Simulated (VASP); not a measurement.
## NbC (Niobocarbide) with PBE + D3(BJ): from relaxation to properties

Aim: relax NbC (Niobocarbide), then compute properties on the relaxed cell. The steps: full relaxation (PBE + D3(BJ)), second relaxation, density, ELF and potential (PBE + D3(BJ)), band structure (PBE + D3(BJ)), total and projected DOS (PBE + D3(BJ)), vibrations at Γ (PBE + D3(BJ)), volume scan with PBE + D3(BJ) and fit for PBE + D3(BJ). The start is a cell from a database of measured crystal structures.

Calculated with VASP 6.6.1; PBE with D3(BJ); plane waves and PAW (Nb_sv, C).

Report form: the programs' logs are mostly left out.

### 1. The structure

Before any relaxation, the start is as follows. It takes space group Fm-3m (No. 225, cubic). The conventional cell has a = 4.469 Å, b = 4.469 Å, c = 4.469 Å, α = 90.00°, β = 90.00°, γ = 90.00°. Nb has 6 C at 2.23 Å nearest. Nearest to C lie 6 Nb at 2.23 Å. Farther neighbours are not listed.

Coordinates:

```cif
data_structure
_symmetry_space_group_name_H-M 'Fm-3m'
_symmetry_Int_Tables_number 225
_cell_length_a 4.4691
_cell_length_b 4.4691
_cell_length_c 4.4691
_cell_angle_alpha 90.000
_cell_angle_beta 90.000
_cell_angle_gamma 90.000
_cell_volume 89.26
loop_
_atom_site_label
_atom_site_type_symbol
_atom_site_symmetry_multiplicity
_atom_site_Wyckoff_symbol
_atom_site_fract_x
_atom_site_fract_y
_atom_site_fract_z
_atom_site_occupancy
Nb1 Nb 4 a 0.00000 0.00000 0.00000 1
C1 C 4 b 0.50000 0.00000 0.00000 1
```

### 2. Full relaxation (PBE + D3(BJ))

Properties are meant for the cell that this level of theory prefers, so cell and atoms are relaxed first (ISIF = 3) until forces and stress are small; EDIFFG sets the threshold. PBE, the usual starting point, adds the gradient of the density. A dispersion term adds the long-range attraction that semilocal functionals lack. D3 with Becke-Johnson damping keeps a finite attraction at short range.

INCAR reads:

```
SYSTEM = NbC
PREC = Accurate
ENCUT = 520
EDIFF = 1E-06
NELM = 100
ISMEAR = 0
SIGMA = 0.05
LREAL = .FALSE.
ALGO = Normal
GGA = PE
IVDW = 12
NBANDS = 14
LASPH = .TRUE.
LORBIT = 11
LWAVE = .FALSE.
LCHARG = .FALSE.
KPAR = 2
IBRION = 2
NSW = 60
ISIF = 3
EDIFFG = -0.01
```

POSCAR reads:

```
NbC
1.0
    0.0000000000      2.2345500000      2.2345500000
    2.2345500000      0.0000000000      2.2345500000
    2.2345500000      2.2345500000      0.0000000000
Nb C
1 1
Direct
    0.0000000000      0.0000000000      0.0000000000
    0.5000000000      0.5000000000      0.5000000000
```

KPOINTS reads:

```
Automatic mesh
0
Gamma
7 7 7
0 0 0
```

PAW data sets: Nb_sv and C (PBE family, release 64).

Command:

```bash
$ mpirun -np 2 vasp_std
```

The job ended after 14 s (2 MPI ranks of Intel Xeon Platinum 8488C (Sapphire Rapids), shared host; peak memory 0.28 GiB; 22 s of CPU time).

This run has no spin polarisation. Its electron count is odd, so without a moment it is a metal by construction. The k-mesh is coarse for a metal. Dispersion corrections of this kind ignore metallic screening and tend to overbind metals. The run keeps the 48 symmetry operations of its start, so it cannot find a distortion of lower symmetry.

Step by step:

| step | energy less that of the first step (eV) | largest force (eV/Å) | pressure (GPa) | volume (Å³) |
| --- | --- | --- | --- | --- |
| 1 | 0.0000 | 0.0000 | -4.51 | 22.32 |
| 2 | 0.0171 | 0.0000 | 10.58 | 21.32 |
| 3 | -0.0046 | 0.0000 | -0.04 | 21.99 |

| conventional cell, symmetrised | before | after | change |
| --- | --- | --- | --- |
| a (Å) | 4.469 | 4.448 | -0.5 % |
| b (Å) | 4.469 | 4.448 | -0.5 % |
| c (Å) | 4.469 | 4.448 | -0.5 % |
| volume (Å³/atom) | 11.16 | 11.00 | -1.4 % |

Final coordinates:

```
Nb C
1.0
     0.00000    2.22378    2.22378
     2.22378    0.00000    2.22378
     2.22378    2.22378    0.00000
Nb C
1 1
Direct
  0.00000 0.00000 0.00000
  0.50000 0.50000 0.50000
```

This step gave:

| Quantity | Value |
| --- | --- |
| electrons | 17 |
| bands | 14 |
| irreducible k-points | 20 |
| symmetry operations | 48 |
| free energy (TOTEN) | -21.52 eV |
| energy at zero smearing | -21.52 eV |
| Fermi energy | 12.91 eV |
| pressure | -0.03939 GPa |
| metallic | yes |
| SCF cycles over all ionic steps | 30 |

It ends with forces that vanish by symmetry and a pressure of -0.04 GPa. The volume lies -1.4 % from that of the database's start, which holds the thermal and zero-point expansion of its experiment.

### 3. Second relaxation

The basis stayed that of the start cell while the cell moved. A rerun from the cell reached resets it; the error of the finite cutoff stays.

INCAR is that of step 2.

POSCAR reads:

```
NbC
1.0
    0.0000000000      2.2237787478      2.2237787478
    2.2237787478      0.0000000000      2.2237787478
    2.2237787478      2.2237787478      0.0000000000
Nb C
1 1
Direct
    0.0000000000      0.0000000000      0.0000000000
    0.5000000000      0.5000000000      0.5000000000
```

KPOINTS is that of step 2.

Command:

```bash
$ mpirun -np 2 vasp_std
```

The job ended after 5.6 s (2 MPI ranks; peak memory 0.27 GiB; 7.7 s of CPU time).

Little changed from the start: no atom moved by 0.005 Å and no cell edge by 0.1 %.

This step gave:

| Property | Result |
| --- | --- |
| pressure | -0.05039 GPa |
| SCF cycles over all ionic steps | 13 |

It ends with forces that vanish by symmetry and a pressure of -0.05 GPa. The volume moved by under 0.01 %: the run met its threshold at the first step.

### 4. Density, ELF and potential (PBE + D3(BJ))

A single point on the relaxed cell gives a clean self-consistent state, with density, ELF and potential written out.

Changes to INCAR since step 3:

```diff
@@ -15,7 +15,5 @@
 LWAVE = .FALSE.
-LCHARG = .FALSE.
-KPAR = 2
-IBRION = 2
-NSW = 60
-ISIF = 3
-EDIFFG = -0.01
+LCHARG = .TRUE.
+ISIF = 2
+LELF = .TRUE.
+LVHAR = .TRUE.
```

POSCAR is that of step 3.

KPOINTS is that of step 3.

Command:

```bash
$ mpirun -np 2 vasp_std
```

Run time: 7.2 s. Hardware: 2 MPI ranks; peak memory 0.25 GiB.

Numbers from this step:

| Quantity | Value |
| --- | --- |
| SCF cycles | 13 |

Valence electrons inside each PAW sphere by angular momentum. Sphere charges, by row:

| atom | s (e) | p (e) | d (e) | tot (e) |
| --- | --- | --- | --- | --- |
| Nb1 | 2.169 | 6.091 | 2.399 | 10.66 |
| C2 | 0.881 | 1.551 | 0 | 2.432 |

ELF in the ac plane of the conventional cell at fractional y = 0.000, with atoms of Nb and C within 0.2 Å of it. It is the smooth field of the valence electrons, not physical close to the nuclei.

Values, 14 rows by 14 columns, each cell a mean:
```
0.69 0.71 0.57 0.28 0.57 0.72 0.40 0.28 0.62 0.72 0.36 0.39 0.68 0.70
0.69 0.65 0.39 0.22 0.53 0.75 0.72 0.71 0.76 0.68 0.34 0.26 0.55 0.68
0.42 0.33 0.19 0.22 0.40 0.53 0.57 0.58 0.56 0.47 0.29 0.18 0.26 0.39
0.36 0.35 0.33 0.27 0.22 0.22 0.28 0.29 0.26 0.21 0.23 0.29 0.34 0.36
0.72 0.71 0.61 0.33 0.19 0.39 0.57 0.60 0.50 0.28 0.21 0.47 0.68 0.72
0.52 0.70 0.71 0.35 0.33 0.65 0.71 0.70 0.69 0.50 0.26 0.56 0.76 0.62
0.11 0.52 0.72 0.36 0.42 0.69 0.69 0.67 0.70 0.60 0.29 0.58 0.71 0.28
0.28 0.62 0.72 0.36 0.39 0.68 0.70 0.69 0.71 0.57 0.28 0.57 0.72 0.40
0.71 0.76 0.68 0.34 0.26 0.55 0.68 0.69 0.65 0.39 0.22 0.53 0.75 0.72
0.58 0.56 0.47 0.29 0.18 0.26 0.39 0.42 0.33 0.19 0.22 0.40 0.53 0.57
0.29 0.26 0.21 0.23 0.29 0.34 0.36 0.36 0.35 0.33 0.27 0.22 0.22 0.28
0.60 0.50 0.28 0.21 0.47 0.68 0.72 0.72 0.71 0.61 0.33 0.19 0.39 0.57
0.70 0.69 0.50 0.26 0.56 0.76 0.62 0.52 0.70 0.71 0.35 0.33 0.65 0.71
0.67 0.70 0.60 0.29 0.58 0.71 0.28 0.11 0.52 0.72 0.36 0.42 0.69 0.69
```
Columns run along a (4.4 Å), rows up along c (4.4 Å), edges of the conventional cell, whose origin can differ from the input's. Atoms in or near the plane, at fractional coordinates: Nb at (0.00, 0.00), Nb at (0.50, 0.50), C at (0.50, 0.00), C at (0.00, 0.50).

Valence density in the ac plane of the conventional cell at fractional y = 0.000, with atoms of Nb and C within 0.2 Å of it. It is the smooth field of the valence electrons, not physical close to the nuclei.

Ten even steps from '_' (0.2 e/Å³) to '@' (7.0 e/Å³), each cell a mean:
```
@@**::____..::::..____..==%%
++--..______......______::==
..________________________..
____________________________
..________..::::..__________
....______--**##++..____....
......__..++@@@@##::____..::
::..____..==%%@@**::____..::
....______::==++--..______..
____________....____________
____________________________
::..__________..________..::
##++..____........______--**
@@##::____..::......__..++@@
```
Columns run along a (4.4 Å), rows up along c (4.4 Å), edges of the conventional cell, whose origin can differ from the input's. Atoms in or near the plane, at fractional coordinates: Nb at (0.00, 0.00), Nb at (0.50, 0.50), C at (0.50, 0.00), C at (0.00, 0.50).

Electrostatic potential energy in the ac plane of the conventional cell at fractional y = 0.000, with atoms of Nb and C within 0.2 Å of it. With pseudopotentials it is smooth inside the atoms' cores, unlike the true potential.

Values in eV, 14 rows by 14 columns, each cell a mean:
```
-75 -68 -44 -13  -5 -24 -42 -34 -41  -9  -6 -27 -58 -73
-61 -51 -28  -7  -3  -7 -24 -30 -14  -4  -3 -15 -41 -58
-31 -22  -8  -3  -1  -3  -5  -6  -4  -2  -2  -5 -15 -27
 -7  -5  -2  -2  -3  -7 -13 -15 -10  -4  -2  -2  -3  -6
-12  -6  -2  -2  -8 -28 -44 -47 -37 -17  -4  -2  -4  -9
-44 -29  -6  -5 -22 -51 -68 -71 -61 -37 -10  -4 -14 -41
-15 -44 -12  -7 -31 -61 -75 -75 -71 -47 -15  -6 -30 -34
-34 -41  -9  -6 -27 -58 -73 -75 -68 -44 -13  -5 -24 -42
-30 -14  -4  -3 -15 -41 -58 -61 -51 -28  -7  -3  -7 -24
 -6  -4  -2  -2  -5 -15 -27 -31 -22  -8  -3  -1  -3  -5
-15 -10  -4  -2  -2  -3  -6  -7  -5  -2  -2  -3  -7 -13
-47 -37 -17  -4  -2  -4  -9 -12  -6  -2  -2  -8 -28 -44
-71 -61 -37 -10  -4 -14 -41 -44 -29  -6  -5 -22 -51 -68
-75 -71 -47 -15  -6 -30 -34 -15 -44 -12  -7 -31 -61 -75
```
Columns run along a (4.4 Å; values clipped at the 3rd and 97th percentile), rows up along c (4.4 Å), edges of the conventional cell, whose origin can differ from the input's. Atoms in or near the plane, at fractional coordinates: Nb at (0.00, 0.00), Nb at (0.50, 0.50), C at (0.50, 0.00), C at (0.00, 0.50).

In this run the pressure is -0.05 GPa, small enough to go on.

### 5. Band structure (PBE + D3(BJ))

Levels along the symmetry lines show where the bands peak and cross; KPOINTS_OPT computes them in the converged potential.

INCAR reads:

```
SYSTEM = NbC
PREC = Accurate
ENCUT = 520
EDIFF = 1E-06
NELM = 100
ISMEAR = 0
SIGMA = 0.05
LREAL = .FALSE.
ALGO = Normal
GGA = PE
IVDW = 12
NBANDS = 20
LASPH = .TRUE.
LORBIT = 11
LWAVE = .FALSE.
LCHARG = .FALSE.
KPAR = 2
```

POSCAR is that of step 4.

KPOINTS is that of step 4.

KPOINTS_OPT reads:

```
Line mode
16
Line-mode
Reciprocal
  0.00000000   0.00000000   0.00000000 GAMMA
  0.50000000   0.00000000   0.50000000 X

  0.50000000   0.00000000   0.50000000 X
  0.50000000   0.25000000   0.75000000 W

  0.50000000   0.25000000   0.75000000 W
  0.37500000   0.37500000   0.75000000 K

  0.37500000   0.37500000   0.75000000 K
  0.00000000   0.00000000   0.00000000 GAMMA

  0.00000000   0.00000000   0.00000000 GAMMA
  0.50000000   0.50000000   0.50000000 L

  0.50000000   0.50000000   0.50000000 L
  0.62500000   0.25000000   0.62500000 U

  0.62500000   0.25000000   0.62500000 U
  0.50000000   0.25000000   0.75000000 W

  0.50000000   0.25000000   0.75000000 W
  0.50000000   0.50000000   0.50000000 L

  0.50000000   0.50000000   0.50000000 L
  0.37500000   0.37500000   0.75000000 K

  0.62500000   0.25000000   0.62500000 U
  0.50000000   0.00000000   0.50000000 X
```

Command:

```bash
$ mpirun -np 2 vasp_std
```

It took 18 s on 2 MPI ranks; peak memory 0.28 GiB; 31 s of CPU time.

Spin-orbit coupling is off here; it would split degenerate levels.

Numbers from this step:

- bands: 20
- pressure: -0.03078 GPa

The electronic bands at the labelled points (eV, zero at the Fermi level; # counts the bands kept):

| point | #1 | #2 | #3 | #4 | #5 | #6 | #7 |
| --- | --- | --- | --- | --- | --- | --- | --- |
| Γ | -1.46 | -1.46 | -1.46 | -0.33 | -0.33 | -0.33 | 0.24 |
| 0.53 of the way | -5.58 | -3.31 | -2.20 | -2.20 | 1.09 | 2.91 | 2.91 |
| X | -4.38 | -3.96 | -1.41 | -1.41 | 1.91 | 3.18 | 3.18 |
| 0.53 of the way | -4.56 | -4.21 | -3.56 | -0.34 | 2.81 | 3.19 | 3.81 |
| W | -4.80 | -4.53 | -4.53 | 1.46 | 1.46 | 3.19 | 5.18 |
| 0.47 of the way | -5.11 | -4.41 | -4.14 | 0.40 | 2.15 | 3.26 | 5.23 |
| K | -5.33 | -4.34 | -3.65 | -0.42 | 2.42 | 3.38 | 5.57 |
| 0.53 of the way | -5.30 | -4.42 | -3.92 | -0.34 | 1.51 | 1.89 | 3.41 |
| Γ | -1.46 | -1.46 | -1.46 | -0.33 | -0.33 | -0.33 | 0.24 |
| 0.47 of the way | -4.56 | -3.80 | -3.80 | -0.05 | -0.05 | 0.95 | 4.92 |
| L | -7.76 | -5.31 | -5.31 | 2.06 | 2.06 | 3.53 | 5.71 |
| 0.47 of the way | -6.97 | -4.84 | -4.84 | 1.18 | 2.02 | 3.13 | 6.89 |
| U | -5.33 | -4.34 | -3.65 | -0.42 | 2.42 | 3.38 | 5.57 |
| 0.53 of the way | -5.11 | -4.41 | -4.14 | 0.40 | 2.15 | 3.26 | 5.23 |
| W | -4.80 | -4.53 | -4.53 | 1.46 | 1.46 | 3.19 | 5.18 |
| 0.47 of the way | -6.48 | -4.69 | -4.58 | 1.25 | 1.55 | 3.17 | 6.61 |
| L | -7.76 | -5.31 | -5.31 | 2.06 | 2.06 | 3.53 | 5.71 |
| 0.47 of the way | -6.97 | -4.84 | -4.84 | 1.18 | 2.02 | 3.13 | 6.89 |
| K | -5.33 | -4.34 | -3.65 | -0.42 | 2.42 | 3.38 | 5.57 |
| jump to U | -5.33 | -4.34 | -3.65 | -0.42 | 2.42 | 3.38 | 5.57 |
| 0.47 of the way | -4.60 | -4.10 | -2.43 | -1.25 | 2.95 | 3.27 | 3.36 |
| X | -4.38 | -3.96 | -1.41 | -1.41 | 1.91 | 3.18 | 3.18 |

Of the projections kept (Nb, C), the largest for each band there; the rest of the weight can lie on other orbitals:

| point | #1 | #2 | #3 | #4 | #5 | #6 | #7 |
| --- | --- | --- | --- | --- | --- | --- | --- |
| Γ | Nb 1.00 | Nb 1.00 | Nb 1.00 | C 0.96 | C 0.96 | C 0.96 | Nb 1.00 |
| X | Nb 1.00 | C 0.65 | C 0.85 | C 0.85 | Nb 1.00 | Nb 1.00 | Nb 1.00 |
| W | Nb 0.53 | Nb 0.63 | Nb 0.63 | Nb 0.67 | Nb 0.67 | Nb 1.00 | Nb 0.91 |
| K | Nb 0.67 | Nb 0.51 | Nb 0.53 | Nb 0.67 | Nb 1.00 | Nb 0.83 | Nb 0.78 |
| Γ | Nb 1.00 | Nb 1.00 | Nb 1.00 | C 0.96 | C 0.96 | C 0.96 | Nb 1.00 |
| L | Nb 0.63 | Nb 0.62 | Nb 0.62 | Nb 0.97 | Nb 0.97 | Nb 0.77 | Nb 0.55 |

There is no gap at this level.

### 6. Total and projected DOS (PBE + D3(BJ))

Here the states are counted by energy and projected on the atoms. The mesh is finer than in the run before.

Changes to INCAR since step 5:

```diff
@@ -5,3 +5,3 @@
 NELM = 100
-ISMEAR = 0
+ISMEAR = -5
 SIGMA = 0.05
@@ -17 +17,2 @@
 KPAR = 2
+NEDOS = 2001
```

POSCAR is that of step 5.

KPOINTS reads:

```
Automatic mesh
0
Gamma
11 11 11
0 0 0
```

Command:

```bash
$ mpirun -np 2 vasp_std
```

Elapsed: 11 s, on 2 MPI ranks; peak memory 0.3 GiB; 19 s of CPU time.

With tetrahedra the forces and stress of a metal are not exact derivatives of the energy.

Numbers from this step:

```
SCF cycles             : 12
irreducible k-points   : 56
Fermi energy           : 12.85 eV
pressure               : -0.04743 GPa
DOS at the Fermi level : 0.7275 states/eV/cell
```

The density of states has structure finer than the step of the table below, so its rows give means over 1 eV, whole bins alone (the curve runs from -12.0 to 7.87 eV). Peaks (eV: height): total -4.5: 5.27, 2.1: 2.61, 3.4: 7.07, 6.8: 1.41; Nb d -4.5: 1.54, 2.1: 1.96, 3.4: 5.28; C p -4.5: 1.10, 3.4: 0.726; Nb p -11.0: 0.0669, -4.5: 0.299, 7.7: 0.0434; C s -11.2: 0.593, 6.9: 0.162.

States under -12.0 eV and over 7.9 eV are left out. Density of states against energy, zero at the Fermi level; means over each step; values in states/eV/cell:

| energy (eV) | total | Nb d | C p | Nb p | C s | Nb s |
| --- | --- | --- | --- | --- | --- | --- |
| -11 | 1.09 | 0.102 | 0.00454 | 0.0517 | 0.467 | 0.0204 |
| -10 | 0.113 | 0.00464 | 5.9e-4 | 0.00853 | 0.0512 | 0.00130 |
| -9 | 0 | 0 | 0 | 0 | 0 | 0 |
| -8 | 0.00471 | 9.2e-4 | 8.4e-4 | 3.6e-5 | 6.9e-5 | 4.7e-4 |
| -7 | 0.322 | 0.0666 | 0.0610 | 0.00469 | 0.00447 | 0.0270 |
| -6 | 0.922 | 0.207 | 0.195 | 0.0231 | 0.0106 | 0.0565 |
| -5 | 1.81 | 0.561 | 0.413 | 0.0647 | 0.0110 | 0.0206 |
| -4 | 2.17 | 0.704 | 0.482 | 0.0868 | 0.00700 | 0.00475 |
| -3 | 0.590 | 0.198 | 0.151 | 0.0147 | 0.00215 | 0.00174 |
| -2 | 0.263 | 0.0853 | 0.0684 | 0.00824 | 5.9e-4 | 4.5e-4 |
| -1 | 0.574 | 0.250 | 0.105 | 0.0121 | 0.00299 | 0.00301 |
| 0 | 0.735 | 0.409 | 0.0919 | 0.00680 | 0.00497 | 0.00540 |
| 1 | 1.04 | 0.649 | 0.109 | 0.00502 | 0.00897 | 0.00793 |
| 2 | 1.72 | 1.24 | 0.136 | 0.00595 | 0.0123 | 0.0103 |
| 3 | 2.14 | 1.51 | 0.250 | 0.0112 | 0.00828 | 0.0322 |
| 4 | 0.536 | 0.312 | 0.0852 | 0.00834 | 0.0117 | 0.0106 |
| 5 | 0.627 | 0.346 | 0.0913 | 0.0116 | 0.0262 | 0.0233 |
| 6 | 0.850 | 0.458 | 0.102 | 0.0201 | 0.0642 | 0.0239 |
| 7 | 1.09 | 0.545 | 0.123 | 0.0331 | 0.106 | 0.0169 |

The finer mesh and the other smearing move the Fermi level by -0.06 eV from the 7×7×7 run, one measure of the sampling error in the zero of the bands above. Of the states within 0.3 eV of the Fermi level, the largest shares in the PAW spheres are Nb d 55 % and C p 13 %. The rest lies in smaller channels or between the spheres.

### 7. Vibrations at Γ (PBE + D3(BJ))

Zone-centre modes test whether the atoms sit at a minimum within this cell. IBRION = 6 takes the force constants from differences of forces between displaced cells, so the forces must be tight.

INCAR reads:

```
SYSTEM = NbC
PREC = Accurate
ENCUT = 520
EDIFF = 1E-08
NELM = 100
ISMEAR = 1
SIGMA = 0.2
LREAL = .FALSE.
ALGO = Normal
GGA = PE
IVDW = 12
NBANDS = 14
LASPH = .TRUE.
LORBIT = 11
LWAVE = .FALSE.
LCHARG = .FALSE.
KPAR = 2
IBRION = 6
NFREE = 2
POTIM = 0.015
ISIF = 2
NSW = 1
```

POSCAR is that of step 6.

KPOINTS reads:

```
Automatic mesh
0
Gamma
15 15 15
0 0 0
```

Command:

```bash
$ mpirun -np 2 vasp_std
```

Elapsed: 2.3 min, on 2 MPI ranks; peak memory 0.52 GiB; 3.8 min of CPU time.

The last energy, forces, stress and levels in OUTCAR belong to the last displaced cell, not to the cell of POSCAR.

This step gave:

| Property | Result |
| --- | --- |
| bands | 14 |
| irreducible k-points | 120 |
| pressure of the cell | -0.02095 GPa |
| largest force of the cell | 0 eV/Å |

Modes at Γ, with each element's share of the kinetic energy:

| mode | frequency (cm⁻¹) | symmetry | Nb % | C % |
| --- | --- | --- | --- | --- |
| 1 | 0.0 | acoustic | 89 | 11 |
| 2 | 0.0 | acoustic | 89 | 11 |
| 3 | 0.0 | acoustic | 89 | 11 |
| 4 | 543.7 | T1u | 11 | 89 |
| 5 | 543.7 | T1u | 11 | 89 |
| 6 | 543.7 | T1u | 11 | 89 |

Displacements in mode 4 (543.7 cm⁻¹), the largest set to 1:
```
Nb1  0.00 -0.05 -0.13
C2   0.00  0.42  1.00
```

The three acoustic modes come out at zero, and all others are real. By the characters of their eigenvectors the optical modes sort into (cm⁻¹) infrared active: T1u 544.

### 8. Volume scan with PBE + D3(BJ)

An equation of state needs energies on both sides of the minimum, all on one mesh and cutoff.

INCAR reads:

```
SYSTEM = NbC
PREC = Accurate
ENCUT = 520
EDIFF = 1E-06
NELM = 100
ISMEAR = 0
SIGMA = 0.05
LREAL = .FALSE.
ALGO = Normal
GGA = PE
IVDW = 12
NBANDS = 14
LASPH = .TRUE.
LORBIT = 11
LWAVE = .FALSE.
LCHARG = .FALSE.
KPAR = 2
ISIF = 2
```

POSCAR reads:

```
NbC
1.0
    0.0000000000      2.1783827702      2.1783827702
    2.1783827702      0.0000000000      2.1783827702
    2.1783827702      2.1783827702      0.0000000000
Nb C
1 1
Direct
    0.0000000000      0.0000000000      0.0000000000
    0.5000000000      0.5000000000      0.5000000000
```

KPOINTS reads:

```
Automatic mesh
0
Gamma
7 7 7
0 0 0
```

Command:

```bash
$ mpirun -np 2 vasp_std
```

Wall time 6.8 s (2 MPI ranks); peak memory 0.27 GiB.

The scan keeps the cell's shape and the fractional positions fixed.

Numbers from this step:

```yaml
scf_cycles: 13
irreducible_k_points: 20
free_energy_toten: -21.44 eV
energy_at_zero_smearing: -21.43 eV
fermi_energy: 13.86 eV
pressure: 22.30 GPa
```

The pressure here is 22.30 GPa.

### 9. Volume scan with PBE + D3(BJ) (run 2)

INCAR is that of step 8.

POSCAR reads:

```
NbC
1.0
    0.0000000000      2.1937239994      2.1937239994
    2.1937239994      0.0000000000      2.1937239994
    2.1937239994      2.1937239994      0.0000000000
Nb C
1 1
Direct
    0.0000000000      0.0000000000      0.0000000000
    0.5000000000      0.5000000000      0.5000000000
```

KPOINTS is that of step 8.

Command:

```bash
$ mpirun -np 2 vasp_std
```

Run time: 7.6 s. Hardware: 2 MPI ranks; peak memory 0.27 GiB.

[end of part 1 of 2]

[Lines on the potential files, build, host, timing and source positions are cut from VASP's logs without a mark.]

[Logs are printed without paths, hosts, clocks, repeated set-up lines and the standing remarks that a program may print on its own settings, such as how far it seeks lower states.]

[Hosts, paths, dates, database ids (printed as entryN), source tags and the programs' standing remarks are cut or masked in the printed files.]

[A measured line is paired with the nearest computed mode of its activity, which favours agreement.]

[In band tables of VASP the shares of atoms and orbitals are scaled to a sum of 1 inside the atoms' spheres.]
